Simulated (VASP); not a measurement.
# LiY with BLYP + D3: from relaxation to properties

Wanted: the relaxed cell of LiY and its properties. The steps: rough relaxation of the start cell, full relaxation (BLYP + D3), density, ELF and potential (BLYP + D3), band structure (BLYP + D3), density of states (BLYP + D3), band structure (BLYP + D3 + SOC), a single point (BLYP + D3), changed input and total and projected DOS (BLYP + D3), changed input. The cell is invented: it takes the structure of COD entry 1524193, DyCu (space group 221 there), with all of its atoms replaced by other elements, volume scaled by an estimate. It may not be a known or stable phase. Left out of this account: 1 further run (elastic: elastic constants of a metal on too coarse a mesh).

Program: VASP 6.6.1. Level of theory: BLYP with D3; plane waves and PAW (Y_sv, Li_sv), in the first sound run; inputs show where later runs differ. Results are calculated unless marked as measured.

Most raw output is cut from this account.

## 1. The structure

Before any relaxation, the start is as follows. The structure is cubic, space group Pm-3m (No. 221). The conventional cell has a = 3.664 Å, b = 3.664 Å, c = 3.664 Å, α = 90.00°, β = 90.00°, γ = 90.00°. Nearest to Y lie 8 Li at 3.17 Å. Li has 8 Y at 3.17 Å nearest. It derives from DyCu. it takes the structure of COD entry 1524193, DyCu (space group 221 there), with all of its atoms replaced by other elements, volume scaled by an estimate. Farther neighbours are not listed.

Coordinates:

```cif
data_structure
_symmetry_space_group_name_H-M 'Pm-3m'
_symmetry_Int_Tables_number 221
_cell_length_a 3.6639
_cell_length_b 3.6639
_cell_length_c 3.6639
_cell_angle_alpha 90.000
_cell_angle_beta 90.000
_cell_angle_gamma 90.000
_cell_volume 49.18
loop_
_atom_site_label
_atom_site_type_symbol
_atom_site_symmetry_multiplicity
_atom_site_Wyckoff_symbol
_atom_site_fract_x
_atom_site_fract_y
_atom_site_fract_z
_atom_site_occupancy
Y1 Y 1 b 0.50000 0.50000 0.50000 1
Li1 Li 1 a 0.00000 0.00000 0.00000 1
```

## 2. Rough relaxation of the start cell

The start is only an estimate, so a cheap relaxation brings it near a minimum before any careful run. BLYP comes from molecular chemistry and underbinds dense solids. A dispersion term adds the long-range attraction that semilocal functionals lack. D3 makes the C6 coefficients depend on coordination; zero damping switches the term off at short range.

INCAR reads:

```
SYSTEM = LiY
PREC = Normal
ENCUT = 650
EDIFF = 1E-05
NELM = 60
ISMEAR = 0
SIGMA = 0.05
LREAL = .FALSE.
ALGO = Fast
GGA = B5
ALDAX = 1
AGGAX = 1
AGGAC = 1
ALDAC = 0
IVDW = 11
VDW_S6 = 1
VDW_S8 = 1.682
VDW_SR = 1.094
VDW_SR8 = 1
NBANDS = 13
LORBIT = 11
LWAVE = .FALSE.
LCHARG = .FALSE.
IBRION = 2
NSW = 40
ISIF = 3
EDIFFG = -0.04
```

POSCAR reads:

```
LiY
1.0
    3.6638690000      0.0000000000      0.0000000000
    0.0000000000      3.6638690000      0.0000000000
    0.0000000000      0.0000000000      3.6638690000
Y Li
1 1
Direct
    0.5000000000      0.5000000000      0.5000000000
    0.0000000000      0.0000000000      0.0000000000
```

KPOINTS reads:

```
Automatic mesh
0
Gamma
5 5 5
0 0 0
```

Potentials, in the order of the species: Y_sv and Li_sv (PBE family, release 64).

Started as:

```
$ mpirun -np 1 vasp_std
```

Elapsed: 30 s, on 1 MPI rank of Intel Xeon 6975P-C (Granite Rapids), shared host; peak memory 0.16 GiB.

The k-mesh is coarse for a metal. This relaxation is a rough one on cheap settings, only to bring the start near its minimum. The PAW data sets were made with PBE, which is usual practice but a small mismatch for other functionals. Dispersion corrections of this kind ignore metallic screening and tend to overbind metals. The run keeps the 48 symmetry operations of its start, so it cannot find a distortion of lower symmetry.

Relaxation path:

```
step  energy less that of the first step (eV)  largest force (eV/Å)  pressure (GPa)  volume (Å³)
   1                                   0.0000                0.0000            0.89        49.18
   2                                  -0.0032                0.0000            0.25        50.16
```

```
conventional cell, symmetrised  before  after  change
                         a (Å)   3.664  3.688  +0.7 %
                         b (Å)   3.664  3.688  +0.7 %
                         c (Å)   3.664  3.688  +0.7 %
              volume (Å³/atom)   24.59  25.08  +2.0 %
```

Final coordinates:

```xyz
2
Lattice="3.6879 0.0000 0.0000 0.0000 3.6879 0.0000 0.0000 0.0000 3.6879" Properties=species:S:1:pos:R:3 pbc="T T T"
Y     1.8439    1.8439    1.8439
Li    0.0000    0.0000    0.0000
```

Numbers from this step:

* electrons: 14
* bands: 13
* irreducible k-points: 10
* symmetry operations: 48
* free energy (TOTEN): -7.709 eV
* energy at zero smearing: -7.706 eV
* Fermi energy: 2.777 eV
* pressure: 0.2492 GPa
* metallic: yes
* SCF cycles over all ionic steps: 80

It ends with forces that vanish by symmetry and a pressure of 0.25 GPa.

## 3. Full relaxation (BLYP + D3)

Properties are meant for the cell that this level of theory prefers, so cell and atoms are relaxed first (ISIF = 3) until forces and stress are small; EDIFFG sets the threshold.

INCAR reads:

```
SYSTEM = LiY
PREC = Accurate
ENCUT = 650
EDIFF = 1E-06
NELM = 100
ISMEAR = 0
SIGMA = 0.05
LREAL = .FALSE.
ALGO = Normal
GGA = B5
ALDAX = 1
AGGAX = 1
AGGAC = 1
ALDAC = 0
IVDW = 11
VDW_S6 = 1
VDW_S8 = 1.682
VDW_SR = 1.094
VDW_SR8 = 1
NBANDS = 13
LORBIT = 11
LWAVE = .FALSE.
LCHARG = .FALSE.
IBRION = 2
NSW = 60
ISIF = 3
EDIFFG = -0.01
```

POSCAR reads:

```
LiY
1.0
    3.6878923485      0.0000000000      0.0000000000
    0.0000000000      3.6878923485      0.0000000000
    0.0000000000      0.0000000000      3.6878923485
Y Li
1 1
Direct
    0.5000000000      0.5000000000      0.5000000000
    0.0000000000      0.0000000000      0.0000000000
```

KPOINTS reads:

```
Automatic mesh
0
Gamma
6 6 6
0 0 0
```

Started as:

```
$ mpirun -np 1 vasp_std
```

Elapsed: 25 s, on 1 MPI rank; peak memory 0.2 GiB.

Little changed from the start: no atom moved by 0.005 Å and no cell edge by 0.1 %.

Numbers from this step:

| Item | Value |
| --- | --- |
| irreducible k-points | 20 |
| free energy (TOTEN) | -7.702 eV |
| energy at zero smearing | -7.702 eV |
| Fermi energy | 2.719 eV |
| pressure | 0.05418 GPa |
| SCF cycles over all ionic steps | 21 |

It ends with forces that vanish by symmetry and a pressure of 0.05 GPa.

## 4. Density, ELF and potential (BLYP + D3)

The relaxed cell gets a fresh self-consistent run, on a basis set for its own volume, to fix the density and to check the remaining stress.

Changes to INCAR since step 3:

```diff
@@ -22,6 +22,5 @@
 LWAVE = .FALSE.
-LCHARG = .FALSE.
-IBRION = 2
-NSW = 60
-ISIF = 3
-EDIFFG = -0.01
+LCHARG = .TRUE.
+ISIF = 2
+LELF = .TRUE.
+LVHAR = .TRUE.
```

POSCAR reads:

```
LiY
1.0
    3.6905386958      0.0000000000      0.0000000000
    0.0000000000      3.6905386958      0.0000000000
    0.0000000000      0.0000000000      3.6905386958
Y Li
1 1
Direct
    0.5000000000      0.5000000000      0.5000000000
    0.0000000000      0.0000000000      0.0000000000
```

KPOINTS is that of step 3.

Started as:

```
$ mpirun -np 1 vasp_std
```

The job ended after 16 s (1 MPI rank; peak memory 0.2 GiB).

This step gave:

| Item | Value |
| --- | --- |
| SCF cycles | 14 |
| pressure | 0.03927 GPa |

Valence electrons inside each PAW sphere by angular momentum. Sphere charges, by row:

```csv
atom,s (e),p (e),d (e),f (e),tot (e)
Y1,2.282,6.205,0.885,0.005,9.376
Li2,2.053,0.065,0,0,2.118
```

Electrostatic potential energy in the ac plane at fractional y = 0.000, with atoms of Li within 0.2 Å of it. With pseudopotentials it is smooth inside the atoms' cores, unlike the true potential.

Ten even steps from '0' (-31 eV) to '9' (3 eV), each cell a mean:
```
01689999999740
35789999999874
77899999999887
89999999999999
99999999999999
99999999999999
99999999999999
99999999999999
99999999999999
99999999999999
88899999999988
56789999999876
02689999999751
00589999998730
```
Columns run along a (3.7 Å; values clipped at the 3rd and 97th percentile), rows up along c (3.7 Å). Atoms in or near the plane, at fractional coordinates: Li at (0.00, 0.00).

ELF in the ac plane at fractional y = 0.000, with atoms of Li within 0.2 Å of it. It is the smooth field of the valence electrons, not physical close to the nuclei.

Ten even steps from '_' (0.29 × 1e-1) to '@' (9.11 × 1e-1), each cell a mean:
```
@@**____--**##%%##**::__..%%
--..__..==**######**--____..
______::++**********==..____
..::--++++++====++++++==--::
******++++==------==++******
######**==--::::::--++**####
%%####**==::....::--==**##%%
%%####**==--::..::--==**####
********++----::--==++******
::--==++++++======++++++==--
____..--++********++++::..__
..____..==**######**--______
@@++____--**######**::__..**
@@@@..__::**%%%%##**..__--@@
```
Columns run along a (3.7 Å), rows up along c (3.7 Å). Atoms in or near the plane, at fractional coordinates: Li at (0.00, 0.00).

Valence density in the ac plane at fractional y = 0.000, with atoms of Li within 0.2 Å of it. It is the smooth field of the valence electrons, not physical close to the nuclei.

Ten steps, logarithmic in the rise over the least value, from '_' (0.07 × 1e0 e/Å³) to '@' (9.62 × 1e0 e/Å³), each cell a mean:
```
%%##--__________________==##
++==..__________________..==
..__________________________
____________________________
____________________________
____________________________
____________________________
____________________________
____________________________
____________________________
____________________________
==--____________________..--
%%**--__________________==##
@@%%==________________..++%%
```
Columns run along a (3.7 Å), rows up along c (3.7 Å). Atoms in or near the plane, at fractional coordinates: Li at (0.00, 0.00).

In this run the pressure is 0.04 GPa, small enough to go on.

## 5. Band structure (BLYP + D3)

Levels along the symmetry lines show where the bands peak and cross; KPOINTS_OPT computes them in the converged potential.

Changes to INCAR since step 4:

```diff
@@ -19,8 +19,5 @@
 VDW_SR8 = 1
-NBANDS = 13
+NBANDS = 19
 LORBIT = 11
 LWAVE = .FALSE.
-LCHARG = .TRUE.
-ISIF = 2
-LELF = .TRUE.
-LVHAR = .TRUE.
+LCHARG = .FALSE.
```

POSCAR is that of step 4.

KPOINTS is that of step 4.

KPOINTS_OPT reads:

```
Line mode
16
Line-mode
Reciprocal
  0.00000000   0.00000000   0.00000000 GAMMA
  0.00000000   0.50000000   0.00000000 X

  0.00000000   0.50000000   0.00000000 X
  0.50000000   0.50000000   0.00000000 M

  0.50000000   0.50000000   0.00000000 M
  0.00000000   0.00000000   0.00000000 GAMMA

  0.00000000   0.00000000   0.00000000 GAMMA
  0.50000000   0.50000000   0.50000000 R

  0.50000000   0.50000000   0.50000000 R
  0.00000000   0.50000000   0.00000000 X

  0.50000000   0.50000000   0.00000000 M
  0.50000000   0.50000000   0.50000000 R
```

Started as:

```
$ mpirun -np 1 vasp_std
```

Elapsed: 47 s, on 1 MPI rank; peak memory 0.2 GiB.

Numbers from this step:

```
SCF cycles : 17
bands      : 19
pressure   : 0.03691 GPa
```

The electronic bands at the labelled points (eV, zero at the Fermi level; # counts the bands kept):

```csv
point,#1,#2,#3,#4,#5,#6
Γ,-4.22,-0.08,-0.08,3.68,3.68,3.68
0.47 of the way,-3.59,-0.03,0.16,2.51,2.51,3.77
X,-2.46,-0.66,0.51,1.72,1.72,3.87
0.47 of the way,-1.66,-0.88,0.91,1.21,1.98,3.09
M,-1.19,-0.03,0.80,0.80,2.38,2.38
0.47 of the way,-2.61,0.01,0.40,1.46,2.42,2.90
Γ,-4.22,-0.08,-0.08,3.68,3.68,3.68
0.47 of the way,-2.37,0.34,0.34,1.68,1.99,1.99
R,-0.92,-0.92,-0.92,4.71,4.71,4.71
0.53 of the way,-0.99,-0.90,0.24,1.49,2.17,2.90
X,-2.46,-0.66,0.51,1.72,1.72,3.87
jump to M,-1.19,-0.03,0.80,0.80,2.38,2.38
0.47 of the way,-1.07,-0.20,-0.20,1.21,3.59,3.59
R,-0.92,-0.92,-0.92,4.71,4.71,4.71
```

Of the projections kept (Y, Li), the largest for each band there; the rest of the weight can lie on other orbitals:

```
point      #1      #2      #3      #4      #5      #6
    Γ  Y 0.86  Y 1.00  Y 1.00  Y 1.00  Y 1.00  Y 1.00
    X  Y 0.93  Y 0.85  Y 1.00  Y 0.96  Y 0.96  Y 1.00
    M  Y 0.92  Y 1.00  Y 0.86  Y 0.86  Y 1.00  Y 1.00
    Γ  Y 0.86  Y 1.00  Y 1.00  Y 1.00  Y 1.00  Y 1.00
    R  Y 0.93  Y 0.93  Y 0.93  Y 1.00  Y 1.00  Y 1.00
    X  Y 0.93  Y 0.85  Y 1.00  Y 0.96  Y 0.96  Y 1.00
```

There is no gap at this level.

Of the bands kept, 2 cross the Fermi level on this path.

## 6. Density of states (BLYP + D3)

Here the states are counted by energy and projected on the atoms. The mesh is finer than in the run before.

Changes to INCAR since step 5:

```diff
@@ -5,3 +5,3 @@
 NELM = 100
-ISMEAR = 0
+ISMEAR = -5
 SIGMA = 0.05
@@ -23 +23,2 @@
 LCHARG = .FALSE.
+NEDOS = 2001
```

POSCAR is that of step 5.

KPOINTS reads:

```
Automatic mesh
0
Gamma
9 9 9
0 0 0
```

Started as:

```
$ mpirun -np 1 vasp_std
```

Elapsed: 27 s, on 1 MPI rank; peak memory 0.22 GiB.

The DOS at the Fermi level is high for the number of transition-metal atoms. It is one value on this mesh and may be a narrow spike; if it stands, a magnetic instability is possible, which a run without spin can't show. With tetrahedra the forces and stress of a metal are not exact derivatives of the energy.

This step gave:

| Quantity | Value |
| --- | --- |
| SCF cycles | 14 |
| irreducible k-points | 35 |
| free energy (TOTEN) | -7.699 eV |
| Fermi energy | 2.723 eV |
| pressure | 0.1202 GPa |
| DOS at the Fermi level | 3.136 states/eV/cell |

The density of states has structure finer than the step of the table below, so its rows give means over 1 eV, whole bins alone (the curve runs from -12.0 to 7.97 eV). Peaks (eV: height): total -0.7: 3.40, 0.0: 3.33, 0.5: 3.06, 1.4: 2.83, 2.2: 4.19, 2.6: 4.04, 4.9: 5.75; Y d -1.2: 0.732, 0.0: 1.52, 1.4: 1.62, 2.2: 2.56, 2.6: 2.69, 4.9: 4.05; Y p -1.2: 0.148, -0.6: 0.484, 0.5: 0.335, 1.2: 0.225, 2.6: 0.297, 5.4: 0.226, 7.4: 0.355.

States under -12.0 eV and over 8.0 eV are left out. Density of states against energy, zero at the Fermi level; means over each step; values in states/eV/cell:

```csv
energy (eV),total,Y d,Y p
-5,0,0,0
-4,0.109,3.9e-4,0.00284
-3,0.421,0.0118,0.0240
-2,0.735,0.0641,0.0614
-1,1.52,0.398,0.144
0,2.58,1.02,0.227
1,1.73,0.836,0.173
2,2.50,1.50,0.125
3,2.16,1.42,0.201
4,0.309,0.181,0.0607
5,1.73,1.11,0.142
6,0.638,0.243,0.103
7,1.74,0.432,0.278
```

The finer mesh and the other smearing move the Fermi level by +0.00 eV from the 6×6×6 run, a small shift, which tests the Fermi level alone. Of the states within 0.3 eV of the Fermi level, the largest shares in the PAW spheres are Y d 42 % and Y p 8 %. The rest lies in smaller channels or between the spheres.

## 7. Band structure (BLYP + D3 + SOC)

This step: BLYP with D3, spin-orbit coupling; plane waves and PAW (Y_sv, Li_sv); invented cell (VASP 6.6.1).

Levels along the symmetry lines show where the bands peak and cross; KPOINTS_OPT computes them in the converged potential. Spin-orbit coupling needs spinors and the noncollinear program, where each band holds one electron.

Changes to INCAR since step 6:

```diff
@@ -5,3 +5,3 @@
 NELM = 100
-ISMEAR = -5
+ISMEAR = 0
 SIGMA = 0.05
@@ -19,3 +19,9 @@
 VDW_SR8 = 1
-NBANDS = 19
+LNONCOLLINEAR = .TRUE.
+MAGMOM = 0 0 0 0 0 0
+NBANDS = 26
+GGA_COMPAT = .FALSE.
+LASPH = .TRUE.
+LSORBIT = .TRUE.
+LMAXMIX = 4
 LORBIT = 11
@@ -23,2 +29 @@
 LCHARG = .FALSE.
-NEDOS = 2001
```

POSCAR is that of step 6.

KPOINTS reads:

```
Automatic mesh
0
Gamma
5 5 5
0 0 0
```

KPOINTS_OPT is that of step 5.

Started as:

```
$ mpirun -np 1 vasp_ncl
```

The job ended after 2.2 min (1 MPI rank; peak memory 0.32 GiB).

LASPH is switched on together with spin-orbit coupling, so the change from the scalar run holds both.

This step gave:

| Property | Result |
| --- | --- |
| bands | 26 |
| irreducible k-points | 10 |
| free energy (TOTEN) | -7.759 eV |
| energy at zero smearing | -7.756 eV |
| Fermi energy | 2.769 eV |
| pressure | 0.1551 GPa |

On-site spin-orbit energy by atom:

```csv
atom,on-site spin-orbit energy (eV)
Y1,-0.0983
Li2,0.0000
```

The electronic bands at the labelled points (eV, zero at the Fermi level; # counts the bands kept):

```
          point     #1     #2     #3     #4     #5     #6    #7    #8
              Γ  -4.27  -4.27  -0.15  -0.15  -0.15  -0.15  3.58  3.58
0.47 of the way  -3.65  -3.65  -0.09  -0.09   0.09   0.09  2.42  2.42
              X  -2.51  -2.51  -0.71  -0.71   0.44   0.44  1.64  1.64
0.47 of the way  -1.72  -1.72  -0.94  -0.94   0.84   0.84  1.15  1.15
              M  -1.24  -1.24  -0.09  -0.09   0.69   0.69  0.81  0.81
0.47 of the way  -2.66  -2.66  -0.05  -0.05   0.34   0.34  1.39  1.39
              Γ  -4.27  -4.27  -0.15  -0.15  -0.15  -0.15  3.58  3.58
0.47 of the way  -2.42  -2.42   0.28   0.28   0.28   0.28  1.61  1.61
              R  -0.98  -0.98  -0.98  -0.98  -0.96  -0.96  4.45  4.45
0.53 of the way  -1.05  -1.05  -0.95  -0.95   0.18   0.18  1.41  1.41
              X  -2.51  -2.51  -0.71  -0.71   0.44   0.44  1.64  1.64
      jump to M  -1.24  -1.24  -0.09  -0.09   0.69   0.69  0.81  0.81
0.47 of the way  -1.13  -1.13  -0.28  -0.28  -0.24  -0.24  1.15  1.15
              R  -0.98  -0.98  -0.98  -0.98  -0.96  -0.96  4.45  4.45
```

Of the projections kept (Y, Li), the largest for each band there; the rest of the weight can lie on other orbitals:

```
point      #1      #2      #3      #4      #5      #6      #7      #8
    Γ  Y 0.86  Y 0.86  Y 1.00  Y 1.00  Y 1.00  Y 1.00  Y 1.00  Y 1.00
    X  Y 0.93  Y 0.93  Y 0.85  Y 0.85  Y 1.00  Y 1.00  Y 0.96  Y 0.96
    M  Y 0.92  Y 0.92  Y 1.00  Y 1.00  Y 0.87  Y 0.87  Y 0.85  Y 0.85
    Γ  Y 0.86  Y 0.86  Y 1.00  Y 1.00  Y 1.00  Y 1.00  Y 1.00  Y 1.00
    R  Y 0.93  Y 0.93  Y 0.93  Y 0.93  Y 0.93  Y 0.93  Y 1.00  Y 1.00
    X  Y 0.93  Y 0.93  Y 0.85  Y 0.85  Y 1.00  Y 1.00  Y 0.96  Y 0.96
```

There is no gap at this level.

## 8. A single point (BLYP + D3), changed input

This step: BLYP with D3; plane waves and PAW (Y_sv, Li_sv); invented cell (VASP 6.6.1).

A single point gives energy, forces and stress at these settings. Some settings are moved from the usual, to see what they do.

INCAR reads:

```
SYSTEM = LiY
PREC = Accurate
ENCUT = 650
EDIFF = 1E-06
NELM = 100
ISMEAR = 0
SIGMA = 0.3
LREAL = On
ALGO = Normal
GGA = B5
ALDAX = 1
AGGAX = 1
AGGAC = 1
ALDAC = 0
IVDW = 11
VDW_S6 = 1
VDW_S8 = 1.682
VDW_SR = 1.094
VDW_SR8 = 1
NBANDS = 13
LORBIT = 11
LWAVE = .FALSE.
LCHARG = .FALSE.
ISIF = 2
NELECT = 14.5
```

POSCAR is that of step 7.

KPOINTS reads:

```
Automatic mesh
0
Gamma
6 6 6
0 0 0
```

Started as:

```
$ mpirun -np 1 vasp_std
```

Elapsed: 17 s, on 1 MPI rank; peak memory 0.2 GiB.

The run converged; its settings lie outside those of the reference runs, so its numbers are set aside.

Settings moved from the usual: SIGMA = 0.3, LREAL = On and NELECT = 14.5.

NELECT differs from the neutral count, so the cell is charged against a uniform background: another system, not a numerical setting.

## 9. Total and projected DOS (BLYP + D3), changed input

This run is made with a changed input; what comes of it follows.

INCAR reads:

```
SYSTEM = LiY
PREC = Accurate
ENCUT = 650
EDIFF = 1E-06
NELM = 59
ISMEAR = -5
SIGMA = 0.05
LREAL = .FALSE.
ALGO = Normal
GGA = B5
ALDAX = 1
AGGAX = 1
AGGAC = 1
ALDAC = 0
IVDW = 11
VDW_S6 = 1
VDW_S8 = 1.682
VDW_SR = 1.094
VDW_SR8 = 1
NBANDS = 19
LORBIT = 11
LWAVE = .FALSE.
LCHARG = .FALSE.
NEDOS = 2001
```

Changes to POSCAR since step 8:

```diff
@@ -9,2 +9,2 @@
     0.5000000000      0.5000000000      0.5000000000
-    0.0000000000      0.0000000000      0.0000000000
+    0.4871700000      0.5203200000      0.5125200000
```

KPOINTS reads:

```
Automatic mesh
0
Gamma
9 9 9
0 0 0
```

Started as:

```
$ mpirun -np 1 vasp_std
```

Wall time 4.4 s (1 MPI rank).

VASP stopped before it finished a first electronic cycle.

VASP's message: “EDDAV: Call to ZHEGV failed. Returncode = 15 2 16”. No number of this run is used.

The fault in the input: overlapping atoms. Two atoms sit far too close; correct POSCAR.

## 10. Outcome

| Property | Result |
| --- | --- |
| relaxed volume | 25.13 Å³/atom |
| relaxed conventional cell a, b, c | 3.691, 3.691, 3.691 Å |
| space group after relaxing, within 0.02 Å | Pm-3m (No. 221) |
| band gap | none, a metal |
| DOS at the Fermi level | 3.14 states/eV/cell |
| band gap (BLYP + D3 + SOC) | none, a metal |

With BLYP + D3, LiY relaxes to 25.13 Å³/atom in space group Pm-3m (held by the symmetry of the run) and comes out as a metal. Band structure (BLYP + D3): Of the bands kept, 2 cross the Fermi level on this path. Band structure (BLYP + D3 + SOC): Of the bands kept, 4 cross the Fermi level on this path (spinor bands, one electron each). LASPH was switched on together with spin-orbit coupling, so shifts put down to the coupling hold both changes. The k-sampling is coarse for a metal, so the Fermi level, pressures and the shape of the cell carry errors. No search among competing phases was made. All values are for a static lattice at zero temperature.

[Lines on the potential files, build, host, timing and source positions are cut from VASP's logs without a mark.]

[Logs are printed without paths, hosts, clocks, repeated set-up lines and the standing remarks that a program may print on its own settings, such as how far it seeks lower states.]

[Hosts, paths, dates, database ids (printed as entryN), source tags and the programs' standing remarks are cut or masked in the printed files.]

[A measured line is paired with the nearest computed mode of its activity, which favours agreement.]

[In band tables of VASP the shares of atoms and orbitals are scaled to a sum of 1 inside the atoms' spheres.]
